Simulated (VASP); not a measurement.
# HgPt (P4mm) in VASP: notebook

The runs below take HgPt through single point, with r2SCAN.

Program: VASP 6.6.1. These are calculated values, not measurements. Logs are shortened: lines on timing, memory, paths and dates and some standing lists are left out, and cuts for length are marked.

### 1 The cell of the first run

The structure is tetragonal, space group P4mm (No. 99). Conventional cell: a = 2.971 Å, b = 2.971 Å, c = 3.825 Å, α = 90.00°, β = 90.00°, γ = 90.00°. Within 3.5 Å of Hg (site symmetry 4mm) lie 8 Pt at 2.65 to 3.05 Å and 4 Hg at 2.97 Å. Pt (site symmetry 4mm) has 8 Hg at 2.65 to 3.05 Å and 4 Pt at 2.97 Å within 3.5 Å.

### 2 Single point, r2SCAN (all Hg atoms moved -0.300 Å, as atom 1 along Cartesian [0 0 1])

POSCAR reads:

```
HgPt
1.0
    2.9710000000      0.0000000000      0.0000000000
    0.0000000000      2.9710000000      0.0000000000
    0.0000000000      0.0000000000      3.8250000000
Hg Pt
1 1
Direct
    0.0000000000      0.0000000000     -0.0784313725
    0.5000000000      0.5000000000      0.5000000000
```

INCAR.step1 reads:

```
SYSTEM = HgPt
PREC     = Accurate       ! precision mode
ENCUT    = 520            ! plane-wave cutoff, eV
ISMEAR   = 0              ! smearing method
SIGMA    = 0.15           ! smearing width, eV
LREAL    = .FALSE.        ! projectors in reciprocal space
LASPH    = .TRUE.         ! aspherical terms in the spheres
NELM     = 60             ! most SCF steps
NBANDS   = 18             ! bands
GGA      = PE             ! functional
ALGO     = Normal         ! electronic algorithm
EDIFF    = 1E-4           ! SCF threshold, eV
LWAVE    = .TRUE.         ! write WAVECAR
LCHARG   = .FALSE.        ! write CHGCAR
```

INCAR.step2 reads:

```
SYSTEM = HgPt
PREC     = Accurate       ! precision mode
ENCUT    = 520            ! plane-wave cutoff, eV
EDIFF    = 1E-6           ! SCF threshold, eV
ISMEAR   = 0              ! smearing method
SIGMA    = 0.15           ! smearing width, eV
LREAL    = .FALSE.        ! projectors in reciprocal space
LASPH    = .TRUE.         ! aspherical terms in the spheres
NELM     = 60             ! most SCF steps
ALGO     = Normal         ! electronic algorithm
ISIF     = 2              ! what is computed and relaxed
LWAVE    = .FALSE.        ! write WAVECAR
LCHARG   = .FALSE.        ! write CHGCAR
METAGGA  = R2SCAN         ! meta-GGA
LMIXTAU  = .TRUE.       
NBANDS   = 18             ! bands
ISTART   = 1
```

KPOINTS reads:

```
Automatic mesh
0
G
  16 16 12
  0 0 0
```

Potentials or basis: VASP PAW PBE potentials, release 64 (Hg, Pt).

The run is started by

```console
cat potpaw_PBE.64/Hg/POTCAR potpaw_PBE.64/Pt/POTCAR > POTCAR
cp INCAR.step1 INCAR
mpirun -np 1 vasp_std > vasp.out
cp INCAR.step2 INCAR
mpirun -np 1 vasp_std > vasp.out
```

OUTCAR:

```text
SYSTEM = HgPt
   PREC = Accurate
   ENCUT = 520
   EDIFF = 1E-6
   ISMEAR = 0
   LREAL = .FALSE.
   LASPH = .TRUE.
   NELM = 60
   ISIF = 2
   METAGGA = R2SCAN
   ISTART = 1

 ion  position               nearest neighbor table
   1  0.000  0.000  0.922-   2 2.65   2 2.65   2 2.65   2 2.65   2 3.05   2 3.05   2 3.05   2 3.05

   2  0.500  0.500  0.500-   1 2.65   1 2.65   1 2.65   1 2.65   1 3.05   1 3.05   1 3.05   1 3.05

  LATTYP: Found a simple tetragonal cell.
 ALAT       =     2.9710000000
 C/A-ratio  =     1.2874453046

  Lattice vectors:

 A1 = (   2.9710000000,   0.0000000000,   0.0000000000)
 A2 = (   0.0000000000,   2.9710000000,   0.0000000000)
 A3 = (   0.0000000000,   0.0000000000,   3.8250000000)

Analysis of symmetry for initial positions (statically):
=====================================================================
 Subroutine PRICEL returns:
 Original cell was already a primitive cell.

 Routine SETGRP: Setting up the symmetry group for a
 simple tetragonal supercell.

 Subroutine GETGRP returns: Found  8 space group operations
 (whereof  8 operations were pure point group operations)
 out of a pool of 16 trial point group operations.

The static configuration has the point symmetry C_4v.

Analysis of symmetry for dynamics (positions and initial velocities):
=====================================================================
 Subroutine PRICEL returns:
 Original cell was already a primitive cell.

 Routine SETGRP: Setting up the symmetry group for a
 simple tetragonal supercell.

 Subroutine GETGRP returns: Found  8 space group operations
 (whereof  8 operations were pure point group operations)
 out of a pool of 16 trial point group operations.

The dynamic configuration has the point symmetry C_4v.

 Subroutine INISYM returns: Found  8 space group operations
 (whereof  8 operations are pure point group operations),
 and found     1 'primitive' translations

----------------------------------------------------------------------------------------

                                     Primitive cell

  volume of cell :      33.7627

  direct lattice vectors                    reciprocal lattice vectors
     2.971000000  0.000000000  0.000000000     0.336587008  0.000000000  0.000000000
     0.000000000  2.971000000  0.000000000     0.000000000  0.336587008  0.000000000
     0.000000000  0.000000000  3.825000000     0.000000000  0.000000000  0.261437908

  length of vectors
     2.971000000  2.971000000  3.825000000     0.336587008  0.336587008  0.261437908

  position of ions in fractional coordinates (direct lattice)
     0.000000000  0.000000000  0.921568628
     0.500000000  0.500000000  0.500000000

  ion indices of the primitive-cell ions
   primitive index   ion index
                 1           1
                 2           2

----------------------------------------------------------------------------------------

 KPOINTS: Automatic mesh

Automatic generation of k-mesh.
 Grid dimensions read from file:
 generate k-points for:   16   16   12

 Generating k-lattice:

  Cartesian coordinates                     Fractional coordinates (reciprocal lattice)
     0.021036688  0.000000000  0.000000000     0.062500000  0.000000000  0.000000000
     0.000000000  0.021036688  0.000000000     0.000000000  0.062500000  0.000000000
     0.000000000  0.000000000  0.021786492     0.000000000  0.000000000  0.083333333

  Length of vectors
     0.021036688  0.021036688  0.021786492

  Shift w.r.t. Gamma in fractional coordinates (k-lattice)
     0.000000000  0.000000000  0.000000000

 Subroutine IBZKPT returns following result:
 ===========================================

 Found    315 irreducible k-points:

 Following reciprocal coordinates:
            Coordinates               Weight
  0.000000  0.000000  0.000000      1.000000
  0.062500  0.000000  0.000000      4.000000
  0.125000  0.000000  0.000000      4.000000
  0.187500  0.000000  0.000000      4.000000
  0.250000  0.000000  0.000000      4.000000
  0.312500  0.000000  0.000000      4.000000
[... 16 lines left out ...]
  0.437500  0.125000  0.000000      8.000000
  0.500000  0.125000  0.000000      4.000000
 [... further k-points ...]
   k-points           NKPTS =    315   k-points in BZ     NKDIM =    315   number of bands    NBANDS=     18
   number of dos      NEDOS =    301   number of ions     NIONS =      2
   total plane-waves  NPLWV =  16128
   dimension x,y,z NGX =    24 NGY =   24 NGZ =   28
   dimension x,y,z NGXF=    48 NGYF=   48 NGZF=   56
   ions per type =               1   1
   NGX,Y,Z   is equivalent  to a cutoff of  13.43, 13.43, 12.17 a.u.
   NGXF,Y,Z  is equivalent  to a cutoff of  26.86, 26.86, 24.34 a.u.
 SYSTEM =  HgPt
   PREC   = accura    normal or accurate (medium, high low for compatibility)
   ISTART =      1    job   : 0-new  1-cont  2-samecut
   ICHARG =      0    charge: 1-file 2-atom 10-const
   ISPIN  =      1    spin polarized calculation?
[... 88 lines left out ...]
      2      -1.9093      2.00000
      3      -1.5452      2.00000
      4      -0.3041      2.00000
      5      -0.1541      2.00000
      6       0.2457      2.00000
[... 10 lines left out ...]
     17      24.5768      0.00000
     18      25.4473      0.00000

 k-point     4 :       0.1875    0.0000    0.0000
  band No.  band energies     occupation
      1      -2.8911      2.00000
      2      -1.7611      2.00000
      3      -1.3222      2.00000
      4      -0.4239      2.00000
      5      -0.1180      2.00000
      6       0.1222      2.00000
[... 10 lines left out ...]
     17      23.9444      0.00000
     18      25.2627      0.00000

 k-point     5 :       0.2500    0.0000    0.0000
  band No.  band energies     occupation
      1      -2.4152      2.00000
      2      -1.5713      2.00000
      3      -1.0004      2.00000
      4      -0.5433      2.00000
      5      -0.0965      2.00000
      6       0.0025      2.00000
[... 10 lines left out ...]
     17      23.5128      0.00000
     18      24.9736      0.00000

 k-point     6 :       0.3125    0.0000    0.0000
  band No.  band energies     occupation
      1      -2.0190      2.00000
      2      -1.3212      2.00000
      3      -0.7282      2.00000
      4      -0.4436      2.00000
      5      -0.1863      2.00000
      6      -0.0016      2.00000
[... 10 lines left out ...]
     17      22.7879      0.00000
     18      24.5670      0.00000

 k-point     7 :       0.3750    0.0000    0.0000
  band No.  band energies     occupation
      1      -1.7938      2.00000
      2      -1.1420      2.00000
      3      -0.6732      2.00000
      4      -0.2956      2.00000
      5       0.0310      2.00000
      6       0.1734      2.00000
[... 10 lines left out ...]
     17      21.7445      0.00000
     18      24.0745      0.00000

 k-point     8 :       0.4375    0.0000    0.0000
  band No.  band energies     occupation
      1      -1.6821      2.00000
      2      -1.1267      2.00000
      3      -0.5520      2.00000
      4      -0.3693      2.00000
      5       0.0548      2.00000
      6       0.8974      2.00000
[... 10 lines left out ...]
     17      23.1362      0.00000
     18      23.6752      0.00000
[... 229 lines left out ...]
     17      24.2966      0.00000
     18      25.7734      0.00000

 k-point    20 :       0.2500    0.1250    0.0000
  band No.  band energies     occupation
      1      -2.0873      2.00000
      2      -1.4004      2.00000
      3      -0.9763      2.00000
      4      -0.6179      2.00000
      5      -0.2410      2.00000
      6      -0.0808      2.00000
[... 10 lines left out ...]
     17      23.9571      0.00000
     18      25.3778      0.00000

 k-point    21 :       0.3125    0.1250    0.0000
  band No.  band energies     occupation
      1      -1.7033      2.00000
      2      -1.2363      2.00000
      3      -0.7933      2.00000
      4      -0.6745      2.00000
      5      -0.2332      2.00000
      6       0.0732      2.00000
[... 10 lines left out ...]
     17      22.9987      0.00000
     18      24.2922      0.00000

 k-point    22 :       0.3750    0.1250    0.0000
  band No.  band energies     occupation
      1      -1.4806      2.00000
      2      -1.1258      2.00000
      3      -0.8477      2.00000
      4      -0.6329      2.00000
      5      -0.2124      2.00000
      6       0.6690      2.00000
[... 10 lines left out ...]
     17      21.8861      0.00000
     18      23.2739      0.00000

 k-point    23 :       0.4375    0.1250    0.0000
  band No.  band energies     occupation
      1      -1.3639      2.00000
      2      -1.1405      2.00000
      3      -0.8517      2.00000
      4      -0.6169      2.00000
      5      -0.1868      2.00000
      6       1.4547      2.00000
[... 10 lines left out ...]
     17      21.0127      0.00000
     18      22.4842      0.00000

 k-point    24 :       0.5000    0.1250    0.0000
  band No.  band energies     occupation
      1      -1.3179      2.00000
      2      -1.1714      2.00000
      3      -0.8518      2.00000
      4      -0.6047      2.00000
      5      -0.1738      2.00000
      6       1.9514      2.00000
[... 10 lines left out ...]
     17      20.9090      0.00000
     18      22.0964      0.00000

 [... further k-points ...]
[... 5 lines left out ...]
  --------------------------------------------------------------------------------------
  -------------------------------------------------------------------------------------
  Total        4.3559545      4.3559545      3.7898483      0.0000000     -0.0000000      0.0000000
  in kB      206.7079478    206.7079478    179.8438818      0.0000000     -0.0000000      0.0000000
  external PRESSURE =     197.7532591 kB  Pullay stress =       0.0000000 kB

 VOLUME and BASIS-vectors are now :
 -----------------------------------------------------------------------------
  energy-cutoff  :      520.00
  volume of cell :       33.76
      direct lattice vectors                 reciprocal lattice vectors
     2.971000000  0.000000000  0.000000000     0.336587008  0.000000000  0.000000000
     0.000000000  2.971000000  0.000000000     0.000000000  0.336587008  0.000000000
     0.000000000  0.000000000  3.825000000     0.000000000  0.000000000  0.261437908

 POSITION                                       TOTAL-FORCE (eV/Angst)
 -----------------------------------------------------------------------------------
      0.00000      0.00000      3.52500         0.000000     -0.000000      3.157944
      1.48550      1.48550      1.91250        -0.000000      0.000000     -3.157944
 -----------------------------------------------------------------------------------
    total drift:                                0.000000      0.000000      0.000012

  FREE ENERGIE OF THE ION-ELECTRON SYSTEM (eV)
  ---------------------------------------------------
  free  energy   TOTEN  =      -100.3054797933 eV

  energy  without entropy=     -100.3002317187  energy(sigma->0) =     -100.30285576
```

It took 4.6 min on 1 thread of Intel Xeon Platinum 8488C (Sapphire Rapids), shared host; peak memory 0.31 GiB.

Results:

```
Free energy            : -100.3055 eV
Pressure               : 19.8 GPa
Largest force          : 3.158 eV/Å
Band gap on the k mesh : zero (bands 11 and 12 overlap by 4.00 eV)
```

Forces in eV/Å, atoms in the order of the input:
```
Hg   0.000  0.000  3.158
Pt   0.000  0.000 -3.158
```

Caveat: the cell differs from its parent crystal (all Hg atoms moved -0.300 Å, as atom 1 along Cartesian [0 0 1]); the cell stands under pressure; the PAW data sets were made with another functional, which shifts forces and pressure a little; spin-orbit coupling is left out, which moves the levels of the heavy elements.

### 3 Single point, r2SCAN (all Hg atoms moved +0.225 Å, as atom 1 along Cartesian [0 0 1])

Edit POSCAR of step 2 so:

```diff
@@ -8,3 +8,3 @@
 Direct
-    0.0000000000      0.0000000000     -0.0784313725
+    0.0000000000      0.0000000000      0.0588235294
     0.5000000000      0.5000000000      0.5000000000
```

INCAR.step1 reads:

```
PREC = Accurate
ENCUT = 520
ISMEAR = 0
SIGMA = 0.15
LREAL = False
LASPH = True
NELM = 60
NBANDS = 18
GGA = PE
ALGO = Normal
EDIFF = 1E-4
LWAVE = True
LCHARG = False
```

INCAR.step2 reads:

```
PREC = Accurate
ENCUT = 520
EDIFF = 1E-7
ISMEAR = 0
SIGMA = 0.15
LREAL = False
LASPH = True
NELM = 60
ALGO = Normal
ISIF = 2
LWAVE = False
LCHARG = False
METAGGA = R2SCAN
LMIXTAU = True
NBANDS = 18
ISTART = 1
```

KPOINTS reads:

```
Automatic mesh
0
Gamma
  16 16 12
```

Potentials or basis: VASP PAW PBE potentials, release 64 (Hg, Pt).

The run is started by

```console
cat potpaw_PBE.64/Hg/POTCAR potpaw_PBE.64/Pt/POTCAR > POTCAR
cp INCAR.step1 INCAR
mpirun -np 1 vasp_std > vasp.out
cp INCAR.step2 INCAR
mpirun -np 1 vasp_std > vasp.out
```

Run time: 5.1 min. Hardware: 1 thread of Intel Xeon Platinum 8488C (Sapphire Rapids), shared host; peak memory 0.31 GiB.

Results (log left out):

```
Free energy            : -100.5106 eV
Pressure               : 15.3 GPa
Largest force          : 2.321 eV/Å
Band gap on the k mesh : zero (bands 11 and 12 overlap by 4.10 eV)
```

Forces in eV/Å, atoms in the order of the input:
```
Hg   0.000  0.000 -2.321
Pt   0.000  0.000  2.321
```

Stress tensor (GPa, compression positive):
```
15.55  0.00  0.00
 0.00 15.55  0.00
 0.00  0.00 14.70
```

Levels at points of the mesh, in eV from the Fermi level:
```tsv
k point	band 7	band 8	band 9	band 10	band 11	band 12	band 13	band 14	band 15	band 16
(0.00, 0.00, 0.00)	-4.14	-3.37	-1.39	-1.39	-1.10	2.04	6.87	8.90	8.90	15.47
(0.50, 0.00, 0.00)	-4.35	-4.03	-3.53	-2.55	-1.79	0.76	8.52	9.25	11.92	12.08
(0.50, 0.50, 0.00)	-1.90	-1.90	-1.71	-0.13	-0.02	-0.02	4.27	5.56	10.19	11.04
(0.00, 0.00, 0.50)	-6.25	-4.62	-2.40	-2.40	-2.37	-1.27	13.86	13.86	14.59	15.44
(0.50, 0.00, 0.50)	-3.77	-2.03	-1.74	-1.27	-1.21	-1.06	2.75	3.22	14.31	14.59
(0.50, 0.50, 0.50)	-4.66	-4.66	-1.78	-0.13	1.89	5.36	5.36	5.38	7.39	7.39
```

Caveat: the cell differs from its parent crystal (all Hg atoms moved +0.225 Å, as atom 1 along Cartesian [0 0 1]); the cell stands under pressure; the PAW data sets were made with another functional, which shifts forces and pressure a little; spin-orbit coupling is left out, which moves the levels of the heavy elements.

### 4 Single point, r2SCAN (all Hg atoms moved -0.150 Å, as atom 1 along Cartesian [0 0 1])

Edit POSCAR of step 3 so:

```diff
@@ -8,3 +8,3 @@
 Direct
-    0.0000000000      0.0000000000      0.0588235294
+    0.0000000000      0.0000000000     -0.0392156863
     0.5000000000      0.5000000000      0.5000000000
```

INCAR.step1 reads:

```
SYSTEM = HgPt
PREC = Accurate
ENCUT = 520
ISMEAR = 0
SIGMA = 0.15
LREAL = .FALSE.
LASPH = .TRUE.
NELM = 100
NBANDS = 18
GGA = PE
ALGO = Normal
EDIFF = 1E-4
LWAVE = .TRUE.
LCHARG = .FALSE.
```

INCAR.step2 reads:

```
SYSTEM = HgPt
PREC = Accurate
ENCUT = 520
EDIFF = 1E-6
ISMEAR = 0
SIGMA = 0.15
LREAL = .FALSE.
LASPH = .TRUE.
NELM = 100
ALGO = Normal
ISIF = 2
LWAVE = .FALSE.
LCHARG = .TRUE.
METAGGA = R2SCAN
LMIXTAU = .TRUE.
LELF = .TRUE.
LVHAR = .TRUE.
NBANDS = 18
ISTART = 1
```

KPOINTS reads:

```
Automatic mesh
0
G
  16 16 12
  0 0 0
```

The run is started by

```console
cat potpaw_PBE.64/Hg/POTCAR potpaw_PBE.64/Pt/POTCAR > POTCAR
cp INCAR.step1 INCAR
mpirun -np 1 vasp_std > vasp.out
cp INCAR.step2 INCAR
mpirun -np 1 vasp_std > vasp.out
```

Wall time 4 min (1 thread of Intel Xeon Platinum 8488C (Sapphire Rapids), shared host); peak memory 0.31 GiB.

Results (log left out):

```
Free energy            : -100.6546 eV
Pressure               : 12.1 GPa
Largest force          : 1.523 eV/Å
Band gap on the k mesh : zero (bands 11 and 12 overlap by 4.18 eV)
```

Forces on the atoms (eV/Å):
```
Hg   0.000  0.000  1.523
Pt   0.000  0.000 -1.523
```

Stress tensor (GPa, compression positive):
```
11.97  0.00  0.00
 0.00 11.97  0.00
 0.00  0.00 12.28
```

Levels at points of the mesh, in eV from the Fermi level:
| k point | band 8 | band 9 | band 10 | band 11 | band 12 | band 13 | band 14 | band 15 |
| --- | --- | --- | --- | --- | --- | --- | --- | --- |
| (0.00, 0.00, 0.00) | -3.30 | -1.35 | -1.35 | -1.08 | 1.85 | 6.98 | 8.88 | 8.88 |
| (0.50, 0.00, 0.00) | -4.06 | -3.63 | -2.58 | -1.83 | 0.79 | 8.87 | 9.66 | 11.47 |
| (0.50, 0.50, 0.00) | -1.79 | -1.68 | -0.10 | -0.06 | -0.06 | 4.25 | 5.55 | 10.04 |
| (0.00, 0.00, 0.50) | -4.64 | -2.46 | -2.40 | -2.40 | -1.25 | 14.05 | 14.05 | 14.77 |
| (0.50, 0.00, 0.50) | -1.92 | -1.74 | -1.30 | -1.19 | -1.14 | 2.77 | 3.24 | 14.26 |
| (0.50, 0.50, 0.50) | -4.68 | -1.82 | -0.09 | 1.85 | 5.40 | 5.66 | 5.66 | 7.03 |

Caveat: the cell differs from its parent crystal (all Hg atoms moved -0.150 Å, as atom 1 along Cartesian [0 0 1]); the cell stands under pressure; the PAW data sets were made with another functional, which shifts forces and pressure a little; spin-orbit coupling is left out, which moves the levels of the heavy elements.

### 5 Summary

| cell | gap on the mesh (eV) | pressure (GPa) | largest force (eV/Å) |
| --- | --- | --- | --- |
| as given, atomic positions A | none | 19.8 | 3.16 |
| as given, atomic positions B | none | 15.3 | 2.32 |
| as given, atomic positions C | none | 12.1 | 1.52 |

Alike in all rows: task single point; level r2SCAN; potentials or basis VASP PAW PBE potentials, release 64 (Hg, Pt); no spin polarisation; k mesh 16 × 16 × 12; cutoff (eV) 520; smearing gaussian 0.15 eV.

Caveats: the cell stands under pressure; the PAW data sets were made with another functional, which shifts forces and pressure a little; spin-orbit coupling is left out, which moves the levels of the heavy elements.

Absolute energies hang on the potentials; compare differences alone.
